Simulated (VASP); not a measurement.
# SrCd (Pmmm) in VASP: notebook, part 2 of 2

VASP 6.6.1. The steps go on from the part before.

### Step 3. Single point, PBEsol (strain +0.0937 x Voigt [1, -1, 0, 0, 0, 0])

File INCAR:

```
SYSTEM = SrCd
PREC     = Accurate       ! precision mode
ENCUT    = 520            ! plane-wave cutoff, eV
EDIFF    = 1E-6           ! SCF threshold, eV
ISMEAR   = 0              ! smearing method
SIGMA    = 0.15           ! smearing width, eV
LREAL    = .False.        ! projectors in reciprocal space
LASPH    = .True.         ! aspherical terms in the spheres
NELM     = 80             ! most SCF steps
ALGO     = Fast           ! electronic algorithm
ISIF     = 2              ! what is computed and relaxed
LWAVE    = .False.        ! write WAVECAR
LCHARG   = .False.        ! write CHGCAR
GGA      = PS             ! functional
NBANDS   = 18             ! bands
```

File KPOINTS:

```
Automatic mesh
0
Gamma
  12 12 12
  0 0 0
```

File POSCAR:

```
SrCd
1.0
    4.3780811000      0.0000000000      0.0000000000
    0.0000000000      3.6279189000      0.0000000000
    0.0000000000      0.0000000000      4.0030000000
Sr Cd
1 1
Direct
    0.5000000000      0.5000000000      0.5000000000
    0.0000000000      0.0000000000      0.0000000000
```

Potentials or basis: VASP PAW PBE potentials, release 64 (Sr_sv, Cd).

Command:

```console
cat potpaw_PBE.64/Sr_sv/POTCAR potpaw_PBE.64/Cd/POTCAR > POTCAR
mpirun -np 1 vasp_std > vasp.out
```

OUTCAR:

```text
SYSTEM = SrCd
   PREC = Accurate
   ENCUT = 520
   EDIFF = 1E-6
   ISMEAR = 0
   LREAL = .False.
   LASPH = .True.
   NELM = 80
   ISIF = 2
   GGA = PS

 ion  position               nearest neighbor table
   1  0.500  0.500  0.500-   2 3.48   2 3.48   2 3.48   2 3.48   2 3.48   2 3.48   2 3.48   2 3.48

   2  0.000  0.000  0.000-   1 3.48   1 3.48   1 3.48   1 3.48   1 3.48   1 3.48   1 3.48   1 3.48

  LATTYP: Found a simple orthorhombic cell.
 ALAT       =     3.6279189000
 B/A-ratio  =     1.1033873993
 C/A-ratio  =     1.2067747986

  Lattice vectors:

 A1 = (   0.0000000000,   3.6279189000,   0.0000000000)
 A2 = (   0.0000000000,   0.0000000000,   4.0030000000)
 A3 = (   4.3780811000,   0.0000000000,   0.0000000000)

Analysis of symmetry for initial positions (statically):
=====================================================================
 Subroutine PRICEL returns:
 Original cell was already a primitive cell.

 Routine SETGRP: Setting up the symmetry group for a
 simple orthorhombic supercell.

 Subroutine GETGRP returns: Found  8 space group operations
 (whereof  8 operations were pure point group operations)
 out of a pool of  8 trial point group operations.

The static configuration has the point symmetry D_2h.

Analysis of symmetry for dynamics (positions and initial velocities):
=====================================================================
 Subroutine PRICEL returns:
 Original cell was already a primitive cell.

 Routine SETGRP: Setting up the symmetry group for a
 simple orthorhombic supercell.

 Subroutine GETGRP returns: Found  8 space group operations
 (whereof  8 operations were pure point group operations)
 out of a pool of  8 trial point group operations.

The dynamic configuration has the point symmetry D_2h.

 Subroutine INISYM returns: Found  8 space group operations
 (whereof  8 operations are pure point group operations),
[... 112 lines left out ...]
   EFERMI_NEDOS =   21; number of points for ismear=-14 and -15
   IALGO  =     68    algorithm
   IMIX   =      4    mixing-type and parameters
     AMIX     =   0.40;   BMIX     =  1.00
     AMIX_MAG =   1.60;   BMIX_MAG =  1.00
  volume/ion in A,a.u.               =      31.79       214.53
  Fermi-wavevector in a.u.,A,eV,Ry     =   1.149318  2.171895 17.972358  1.320931
  Thomas-Fermi vector in A             =   2.285988
   LORBIT       =      0    0 simple, 1 ext, 2 COOP (PROOUT), +10 PAW based schemes
   GGA     = PS    functional components
   LHFCALC =     F    Hartree Fock is set to
   AEXX    =    0.0000 exact exchange contribution
   IVDW    =     0    specifies the selected vdW correction
   LEPSILON=     F    determine dielectric tensor
   LRPA    =     F    only Hartree local field effects (RPA)
 non-spin polarized calculation
 RMM-DIIS sequential band-by-band and
 Gauss-broadening in eV      SIGMA  =   0.15
  energy-cutoff  :      520.00
  volume of cell :       63.58
 maximum number of plane-waves:      1736
 NGX is ok and might be reduce to    36
   NGX = 17   NGY = 13   NGZ = 15

 number of electron      21.9999999 magnetization

 Free energy of the ion-electron system (eV)
  ---------------------------------------------------
  ext. energy  EPLUGINS =         0.00000000
  ---------------------------------------------------
  free energy    TOTEN  =        -3.60771267 eV

  energy without entropy =       -3.59047550  energy(sigma->0) =       -3.59909408

 E-fermi :   2.1841     XC(G=0):  -9.3242

 val. band max:        2.1810665720   @ k =   0.1667   0.3333   0.3333
 cond. band min:       2.1942334603   @ k =   0.2500   0.4167   0.3333
 fundamental gap:      0.0131668883
 Fermi energy:         2.1841142536

 k-point     1 :       0.0000    0.0000    0.0000
  band No.  band energies     occupation
      1     -33.5295      2.00000
      2     -15.5262      2.00000
      3     -15.4714      2.00000
      4     -15.3905      2.00000
      5      -6.4521      2.00000
      6      -6.3917      2.00000
[... 481 lines left out ...]
      5      -6.3565      2.00000
      6      -6.2909      2.00000
[... 10 lines left out ...]
     17       7.6600      0.00000
     18       9.6133      0.00000

 [... further k-points ...]

------------------------ aborting loop because EDIFF is reached ----------------------------------------

  FORCE on cell =-STRESS in cart. coord.  units (eV):
  Direction    XX          YY          ZZ          XY          YZ          ZX
  --------------------------------------------------------------------------------------
  -------------------------------------------------------------------------------------
  Total       -0.8684265      0.9063789     -0.3233527      0.0000000      0.0000000      0.0000000
  in kB      -21.8834955     22.8398578     -8.1481704      0.0000000      0.0000000      0.0000000
  external PRESSURE =      -2.3972694 kB  Pullay stress =       0.0000000 kB

 VOLUME and BASIS-vectors are now :
 -----------------------------------------------------------------------------
  energy-cutoff  :      520.00
  volume of cell :       63.58
      direct lattice vectors                 reciprocal lattice vectors
     4.378081100  0.000000000  0.000000000     0.228410570  0.000000000  0.000000000
     0.000000000  3.627918900  0.000000000     0.000000000  0.275640120  0.000000000
     0.000000000  0.000000000  4.003000000     0.000000000  0.000000000  0.249812641

 POSITION                                       TOTAL-FORCE (eV/Angst)
 -----------------------------------------------------------------------------------
      2.18904      1.81396      2.00150         0.000000      0.000000      0.000000
      0.00000      0.00000      0.00000         0.000000      0.000000      0.000000
 -----------------------------------------------------------------------------------
    total drift:                               -0.000000      0.000000      0.000000

  FREE ENERGIE OF THE ION-ELECTRON SYSTEM (eV)
  ---------------------------------------------------
  free  energy   TOTEN  =        -3.6077126659 eV

  energy  without entropy=       -3.5904754979  energy(sigma->0) =       -3.59909408
```

OSZICAR:

```text
N       E                     dE             d eps       ncg     rms          rms(c)
DAV:   1     0.133992728352E+03    0.13399E+03   -0.11347E+04 12564   0.113E+03
DAV:   2     0.290661863200E+01   -0.13109E+03   -0.12725E+03 13352   0.282E+02
DAV:   3    -0.366781430110E+01   -0.65744E+01   -0.65362E+01 20864   0.547E+01
DAV:   4    -0.378353410807E+01   -0.11572E+00   -0.11547E+00 14888   0.495E+00
DAV:   5    -0.378527799548E+01   -0.17439E-02   -0.17436E-02 16744   0.460E-01    0.175E+01
RMM:   6    -0.361541147668E+01    0.16987E+00   -0.51249E-01 12728   0.515E+00    0.941E+00
RMM:   7    -0.360861879679E+01    0.67927E-02   -0.76605E-02 14016   0.174E+00    0.147E+00
RMM:   8    -0.360752657056E+01    0.10922E-02   -0.12429E-02 15824   0.103E+00    0.213E-01
RMM:   9    -0.360763834717E+01   -0.11178E-03   -0.19753E-03 17267   0.278E-01    0.663E-02
RMM:  10    -0.360768094346E+01   -0.42596E-04   -0.43990E-04 18434   0.133E-01    0.304E-02
RMM:  11    -0.360770538405E+01   -0.24441E-04   -0.12338E-04 19541   0.503E-02    0.218E-02
RMM:  12    -0.360770994386E+01   -0.45598E-05   -0.46721E-05 19539   0.300E-02    0.443E-03
RMM:  13    -0.360771169603E+01   -0.17522E-05   -0.15348E-05 16712   0.145E-02    0.312E-03
RMM:  14    -0.360771266588E+01   -0.96986E-06   -0.60821E-06 13564   0.905E-03
   1 F= -.36077127E+01 E0= -.35990941E+01  d E =-.172372E-01
```

stdout:

```text
POSCAR found type information on POSCAR SrCd
 POSCAR found :  2 types and       2 ions
 scaLAPACK will be used
 -----------------------------------------------------------------------------
|                                                                             |
|                                                                             |
|     You enforced a specific xc type in the INCAR file but a different       |
|     I HOPE YOU KNOW WHAT YOU ARE DOING!                                     |
|                                                                             |
 -----------------------------------------------------------------------------

 LDA part: xc-table for (Slater+PW92), standard interpolation
 POSCAR, INCAR and KPOINTS ok, starting setup
 FFT: planning ... GRIDC
 FFT: planning ... GRID_SOFT
 FFT: planning ... GRID
 WAVECAR not read
 entering main loop
WARNING in EDDRMM: call to ZHEGV failed, returncode =   8  4     17
WARNING in EDDRMM: call to ZHEGV failed, returncode =   6  3     13
WARNING in EDDRMM: call to ZHEGV failed, returncode =   6  3     14
WARNING in EDDRMM: call to ZHEGV failed, returncode =   8  4     12
WARNING in EDDRMM: call to ZHEGV failed, returncode =   8  4     14
WARNING in EDDRMM: call to ZHEGV failed, returncode =   6  3     14
WARNING in EDDRMM: call to ZHEGV failed, returncode =   8  4      8
WARNING in EDDRMM: call to ZHEGV failed, returncode =   6  3      5
WARNING in EDDRMM: call to ZHEGV failed, returncode =   8  4     16
WARNING in EDDRMM: call to ZHEGV failed, returncode =   6  3     10
WARNING in EDDRMM: call to ZHEGV failed, returncode =   6  3     13
```

Run time: 3 min. Hardware: 1 thread of AMD EPYC 9R45 (Zen 5), shared host; peak memory 0.47 GiB.

What came out:

```
Free energy            : -3.6077 eV
Pressure               : -0.2 GPa
Band gap on the k mesh : zero (bands 11 and 12 overlap by 1.97 eV)
```

Stress tensor (GPa, compression positive):
```
-2.19  0.00  0.00
 0.00  2.28  0.00
 0.00  0.00 -0.81
```

Levels at points of the mesh, in eV from the Fermi level:
```tsv
k point	band 8	band 9	band 10	band 11	band 12	band 13	band 14	band 15
(0.00, 0.00, 0.00)	-8.40	-8.37	-5.85	1.05	1.29	2.63	3.99	4.80
(0.50, 0.00, 0.00)	-8.41	-8.36	-4.10	-2.68	1.44	2.16	3.56	4.79
(0.00, 0.50, 0.00)	-8.45	-8.32	-2.95	-2.14	1.24	2.01	2.24	5.03
(0.50, 0.50, 0.00)	-8.49	-8.28	-2.98	-0.22	0.38	1.19	3.37	4.27
(0.00, 0.00, 0.50)	-8.40	-8.39	-3.64	-2.44	1.16	1.53	3.57	5.51
(0.50, 0.00, 0.50)	-8.42	-8.35	-3.56	-0.40	-0.16	0.61	4.52	4.83
(0.00, 0.50, 0.50)	-8.46	-8.23	-2.62	0.15	0.51	1.64	2.95	3.52
(0.50, 0.50, 0.50)	-8.34	-8.22	-0.86	-0.74	-0.66	-0.56	4.64	4.73
```

Caveat: the cell differs from its parent crystal (strain +0.0937 x Voigt [1, -1, 0, 0, 0, 0]); the PAW data sets were made with another functional, which shifts forces and pressure a little.
